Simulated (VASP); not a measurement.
# YB6 (Pm-3m) in VASP: single point with PBEsol

Aim: the single point of YB6 with PBEsol.

Program: VASP 6.6.1. These are calculated values, not measurements. Logs are shortened: lines on timing, memory, paths and dates and some standing lists are left out, and cuts for length are marked.

## (1) The cell of the first run

Symmetry: Pm-3m, No. 221, cubic system. Conventional cell: a = 4.100 Å, b = 4.100 Å, c = 4.100 Å, α = 90.00°, β = 90.00°, γ = 90.00°. Within 4.2 Å of Y (site symmetry m-3m) lie 24 B at 3.01 Å and 6 Y at 4.10 Å. Within 2.2 Å of B (site symmetry 4mm) lie 5 B at 1.63 to 1.75 Å.

## (2) Single point, PBEsol

Contents of INCAR:

```
SYSTEM = YB6
ALGO = Normal
EDIFF = 1E-6
ENCUT = 500
GGA = PS
GGA_COMPAT = .FALSE.
ISIF = 2
ISMEAR = 0
LASPH = .TRUE.
LCHARG = .FALSE.
LREAL = .FALSE.
LWAVE = .FALSE.
NBANDS = 24
NELM = 120
PREC = Accurate
SIGMA = 0.1
```

Contents of KPOINTS:

```
k-points
0
G
  10 10 10
  0 0 0
```

Contents of POSCAR:

```
YB6
1.0
    4.1002000000      0.0000000000      0.0000000000
    0.0000000000      4.1002000000      0.0000000000
    0.0000000000      0.0000000000      4.1002000000
Y B
1 6
Direct
    0.0000000000      0.0000000000      0.0000000000
    0.1990354848      0.5000000000      0.5000000000
    0.5000000000      0.1990354848      0.5000000000
    0.8009645152      0.5000000000      0.5000000000
    0.5000000000      0.8009645152      0.5000000000
    0.5000000000      0.5000000000      0.1990354848
    0.5000000000      0.5000000000      0.8009645152
```

Potentials or basis: VASP PAW PBE potentials, release 64 (Y_sv, B).

On the command line:

```
cat potpaw_PBE.64/Y_sv/POTCAR potpaw_PBE.64/B/POTCAR > POTCAR
mpirun -np 1 vasp_std > vasp.out
```

OUTCAR:

```text
SYSTEM = YB6
   EDIFF = 1E-6
   ENCUT = 500
   GGA = PS
   ISIF = 2
   ISMEAR = 0
   LASPH = .TRUE.
   LREAL = .FALSE.
   NELM = 120
   PREC = Accurate

 ion  position               nearest neighbor table
   1  0.000  0.000  0.000-   2 3.01   3 3.01   4 3.01   5 3.01   6 3.01   7 3.01   2 3.01   3 3.01
                             4 3.01   5 3.01   2 3.01   4 3.01   6 3.01   7 3.01   2 3.01   4 3.01
   2  0.199  0.500  0.500-   4 1.63   3 1.75   5 1.75   6 1.75   7 1.75   1 3.01   1 3.01   1 3.01
                             1 3.01
   3  0.500  0.199  0.500-   5 1.63   4 1.75   2 1.75   6 1.75   7 1.75   1 3.01   1 3.01   1 3.01
                             1 3.01
   4  0.801  0.500  0.500-   2 1.63   3 1.75   5 1.75   6 1.75   7 1.75   1 3.01   1 3.01   1 3.01
                             1 3.01
   5  0.500  0.801  0.500-   3 1.63   2 1.75   4 1.75   6 1.75   7 1.75   1 3.01   1 3.01   1 3.01
                             1 3.01
   6  0.500  0.500  0.199-   7 1.63   3 1.75   4 1.75   5 1.75   2 1.75   1 3.01   1 3.01   1 3.01
                             1 3.01
   7  0.500  0.500  0.801-   6 1.63   3 1.75   4 1.75   5 1.75   2 1.75   1 3.01   1 3.01   1 3.01
                             1 3.01

  LATTYP: Found a simple cubic cell.
 ALAT       =     4.1002000000

  Lattice vectors:

 A1 = (   4.1002000000,   0.0000000000,   0.0000000000)
 A2 = (   0.0000000000,   4.1002000000,   0.0000000000)
 A3 = (   0.0000000000,   0.0000000000,   4.1002000000)

Analysis of symmetry for initial positions (statically):
=====================================================================
 Subroutine PRICEL returns:
 Original cell was already a primitive cell.

 Routine SETGRP: Setting up the symmetry group for a
 simple cubic supercell.

 Subroutine GETGRP returns: Found 48 space group operations
 (whereof 48 operations were pure point group operations)
 out of a pool of 48 trial point group operations.

The static configuration has the point symmetry O_h .

Analysis of symmetry for dynamics (positions and initial velocities):
=====================================================================
 Subroutine PRICEL returns:
 Original cell was already a primitive cell.

 Routine SETGRP: Setting up the symmetry group for a
 simple cubic supercell.

 Subroutine GETGRP returns: Found 48 space group operations
 (whereof 48 operations were pure point group operations)
 out of a pool of 48 trial point group operations.

The dynamic configuration has the point symmetry O_h .

 Subroutine INISYM returns: Found 48 space group operations
 (whereof 48 operations are pure point group operations),
 and found     1 'primitive' translations

----------------------------------------------------------------------------------------

                                     Primitive cell

  volume of cell :      68.9311

  direct lattice vectors                    reciprocal lattice vectors
     4.100200000  0.000000000  0.000000000     0.243890542  0.000000000  0.000000000
     0.000000000  4.100200000  0.000000000     0.000000000  0.243890542  0.000000000
     0.000000000  0.000000000  4.100200000     0.000000000  0.000000000  0.243890542

  length of vectors
     4.100200000  4.100200000  4.100200000     0.243890542  0.243890542  0.243890542

  position of ions in fractional coordinates (direct lattice)
     0.000000000  0.000000000  0.000000000
     0.199035485  0.500000000  0.500000000
     0.500000000  0.199035485  0.500000000
     0.800964515  0.500000000  0.500000000
     0.500000000  0.800964515  0.500000000
     0.500000000  0.500000000  0.199035485
     0.500000000  0.500000000  0.800964515

  ion indices of the primitive-cell ions
   primitive index   ion index
                 1           1
                 2           2
                 3           3
                 4           4
                 5           5
                 6           6
                 7           7

----------------------------------------------------------------------------------------

 KPOINTS: k-points

Automatic generation of k-mesh.
 Grid dimensions read from file:
 generate k-points for:   10   10   10

 Generating k-lattice:

  Cartesian coordinates                     Fractional coordinates (reciprocal lattice)
     0.024389054  0.000000000  0.000000000     0.100000000  0.000000000  0.000000000
     0.000000000  0.024389054  0.000000000     0.000000000  0.100000000  0.000000000
     0.000000000  0.000000000  0.024389054     0.000000000  0.000000000  0.100000000

  Length of vectors
     0.024389054  0.024389054  0.024389054

  Shift w.r.t. Gamma in fractional coordinates (k-lattice)
     0.000000000  0.000000000  0.000000000

 Subroutine IBZKPT returns following result:
 ===========================================

 Found     56 irreducible k-points:

 Following reciprocal coordinates:
            Coordinates               Weight
  0.000000  0.000000  0.000000      1.000000
  0.100000  0.000000  0.000000      6.000000
  0.200000  0.000000  0.000000      6.000000
  0.300000  0.000000  0.000000      6.000000
  0.400000  0.000000  0.000000      6.000000
  0.500000  0.000000  0.000000      3.000000
[... 16 lines left out ...]
  0.200000  0.100000  0.100000     24.000000
  0.300000  0.100000  0.100000     24.000000
 [... further k-points ...]
   k-points           NKPTS =     56   k-points in BZ     NKDIM =     56   number of bands    NBANDS=     24
   number of dos      NEDOS =    301   number of ions     NIONS =      7
   total plane-waves  NPLWV =  27000
   dimension x,y,z NGX =    30 NGY =   30 NGZ =   30
   dimension x,y,z NGXF=    60 NGYF=   60 NGZF=   60
   ions per type =               1   6
   NGX,Y,Z   is equivalent  to a cutoff of  12.16, 12.16, 12.16 a.u.
   NGXF,Y,Z  is equivalent  to a cutoff of  24.33, 24.33, 24.33 a.u.
 SYSTEM =  YB6
   PREC   = accura    normal or accurate (medium, high low for compatibility)
   ISTART =      0    job   : 0-new  1-cont  2-samecut
   ICHARG =      2    charge: 1-file 2-atom 10-const
   ISPIN  =      1    spin polarized calculation?
   LNONCOLLINEAR =      F non collinear calculations
   LSORBIT =      F    spin-orbit coupling
   LASPH  =      T    aspherical Exc in radial PAW
   ENCUT  =  500.0 eV  36.75 Ry    6.06 a.u.   7.48  7.48  7.48*2*pi/ulx,y,z
   NELM   =    120;   NELMIN=  2; NELMDL= -5     # of ELM steps
   EDIFF  = 0.1E-05   stopping-criterion for ELM
   LREAL  =      F    real-space projection
   EDIFFG = 0.1E-04   stopping-criterion for IOM
   NSW    =      0    number of steps for IOM
   IBRION =     -1    ionic relax: 0-MD 1-quasi-New 2-CG
   NFREE  =      0    steps in history (QN), initial steepest desc. (CG)
   ISIF   =      2    stress and relaxation
   ISYM   =      2    0-nonsym 1-usesym 2-fastsym
   POTIM  = 0.5000    time-step for ionic-motion
   TEBEG  =    0.0;   TEEND  =   0.0 temperature during run
   PSTRESS=    0.0 pullay stress
   NELECT =      29.0000    total number of electrons
   NUPDOWN=      -1.0000    fix difference up-down
   EMIN   =  10.00;   EMAX   =-10.00  energy-range for DOS
   EFERMI =   0.00;   METHOD = LEGACY
   ISMEAR =     0;   SIGMA  =   0.10  broadening in eV -4-tet -1-fermi 0-gaus
   EFERMI_NEDOS =   21; number of points for ismear=-14 and -15
   IALGO  =     38    algorithm
   IMIX   =      4    mixing-type and parameters
     AMIX     =   0.40;   BMIX     =  1.00
     AMIX_MAG =   1.60;   BMIX_MAG =  1.00
  volume/ion in A,a.u.               =       9.85        66.45
  Fermi-wavevector in a.u.,A,eV,Ry     =   1.226693  2.318113 20.473707  1.504775
  Thomas-Fermi vector in A             =   2.361684
   LORBIT       =      0    0 simple, 1 ext, 2 COOP (PROOUT), +10 PAW based schemes
   GGA     = PS    functional components
   LHFCALC =     F    Hartree Fock is set to
   AEXX    =    0.0000 exact exchange contribution
   IVDW    =     0    specifies the selected vdW correction
   LEPSILON=     F    determine dielectric tensor
   LRPA    =     F    only Hartree local field effects (RPA)
 non-spin polarized calculation
 Gauss-broadening in eV      SIGMA  =   0.10
  energy-cutoff  :      500.00
  volume of cell :       68.93
 maximum number of plane-waves:      1775
 NGX is ok and might be reduce to    30
   NGX = 15   NGY = 15   NGZ = 15

 number of electron      28.9999998 magnetization

 Free energy of the ion-electron system (eV)
  ---------------------------------------------------
  ext. energy  EPLUGINS =         0.00000000
  ---------------------------------------------------
  free energy    TOTEN  =       -51.84658550 eV

  energy without entropy =      -51.84127286  energy(sigma->0) =      -51.84392918

 E-fermi :   6.4069     XC(G=0): -11.2643

 val. band max:        6.3827609546   @ k =   0.2000   0.2000   0.0000
 cond. band min:       6.4174432004   @ k =   0.4000   0.3000   0.1000
 fundamental gap:      0.0346822458
 Fermi energy:         6.4069277367

 k-point     1 :       0.0000    0.0000    0.0000
  band No.  band energies     occupation
      1     -37.6662      2.00000
      2     -17.6142      2.00000
      3     -17.6142      2.00000
      4     -17.6142      2.00000
      5      -9.5930      2.00000
      6      -2.1468      2.00000
[... 16 lines left out ...]
     23      10.7140      0.00000
     24      12.4210      0.00000

 k-point     2 :       0.1000    0.0000    0.0000
  band No.  band energies     occupation
      1     -37.6658      2.00000
      2     -17.6249      2.00000
      3     -17.6130      2.00000
      4     -17.6130      2.00000
      5      -9.5529      2.00000
      6      -2.6635      2.00000
[... 16 lines left out ...]
     23      10.3787      0.00000
     24      12.7896      0.00000
[... 565 lines left out ...]
     23      10.5122      0.00000
     24      12.6185      0.00000

 k-point    24 :       0.3000    0.1000    0.1000
  band No.  band energies     occupation
      1     -37.6628      2.00000
      2     -17.6833      2.00000
      3     -17.6155      2.00000
      4     -17.6140      2.00000
      5      -9.2432      2.00000
      6      -4.0224      2.00000
[... 16 lines left out ...]
     23      11.3808      0.00000
     24      12.9779      0.00000

 [... further k-points ...]

------------------------ aborting loop because EDIFF is reached ----------------------------------------

  FORCE on cell =-STRESS in cart. coord.  units (eV):
  Direction    XX          YY          ZZ          XY          YZ          ZX
  --------------------------------------------------------------------------------------
  -------------------------------------------------------------------------------------
  Total       -1.2401770     -1.2401770     -1.2401770      0.0000000      0.0000000     -0.0000000
  in kB      -28.8256512    -28.8256512    -28.8256512      0.0000000      0.0000000     -0.0000000
  external PRESSURE =     -28.8256512 kB  Pullay stress =       0.0000000 kB

 VOLUME and BASIS-vectors are now :
 -----------------------------------------------------------------------------
  energy-cutoff  :      500.00
  volume of cell :       68.93
      direct lattice vectors                 reciprocal lattice vectors
     4.100200000  0.000000000  0.000000000     0.243890542  0.000000000  0.000000000
     0.000000000  4.100200000  0.000000000     0.000000000  0.243890542  0.000000000
     0.000000000  0.000000000  4.100200000     0.000000000  0.000000000  0.243890542

 POSITION                                       TOTAL-FORCE (eV/Angst)
 -----------------------------------------------------------------------------------
      0.00000      0.00000      0.00000        -0.000000      0.000000     -0.000000
      0.81609      2.05010      2.05010        -0.030069      0.000000     -0.000000
      2.05010      0.81609      2.05010        -0.000000     -0.030069     -0.000000
      3.28411      2.05010      2.05010         0.030069      0.000000     -0.000000
      2.05010      3.28411      2.05010        -0.000000      0.030069     -0.000000
      2.05010      2.05010      0.81609        -0.000000      0.000000     -0.030069
      2.05010      2.05010      3.28411        -0.000000      0.000000      0.030069
 -----------------------------------------------------------------------------------
    total drift:                                0.000000      0.000000     -0.000000

  FREE ENERGIE OF THE ION-ELECTRON SYSTEM (eV)
  ---------------------------------------------------
  free  energy   TOTEN  =       -51.8465855041 eV

  energy  without entropy=      -51.8412728600  energy(sigma->0) =      -51.84392918
```

Wall time 66 s (1 thread of Intel Xeon (Emerald Rapids), shared host); peak memory 0.23 GiB.

Results:

- Free energy: -51.8466 eV
- Pressure: -2.9 GPa
- Largest force: 0.030 eV/Å
- Band gap on the k mesh: zero (an odd number of electrons rules out a gap without spin polarisation)

Forces on the atoms (eV/Å):
```
Y    0.000  0.000  0.000
B   -0.030  0.000  0.000
B    0.000 -0.030  0.000
B    0.030  0.000  0.000
B    0.000  0.030  0.000
B    0.000  0.000 -0.030
B    0.000  0.000  0.030
```

Levels at points of the mesh, in eV from the Fermi level:
```csv
k point,band 11,band 12,band 13,band 14,band 15,band 16,band 17,band 18
"(0.00, 0.00, 0.00)",-7.03,-1.97,-1.97,-1.97,1.00,1.00,1.11,1.11
"(0.50, 0.00, 0.00)",-3.88,-3.88,-3.34,-2.60,-1.32,1.18,1.18,1.50
"(0.50, 0.50, 0.00)",-4.58,-4.58,-2.97,-2.97,1.52,1.52,1.85,2.30
"(0.50, 0.50, 0.50)",-5.88,-2.52,-2.52,-2.52,2.54,2.81,2.81,3.11
```

Caveat: the PAW data sets were made with another functional, which shifts forces and pressure a little; an odd number of electrons without spin polarisation forces a metal; a magnetic or distorted state may lie lower.

The gap in the log of VASP goes by the Fermi energy; the results here count the filled bands.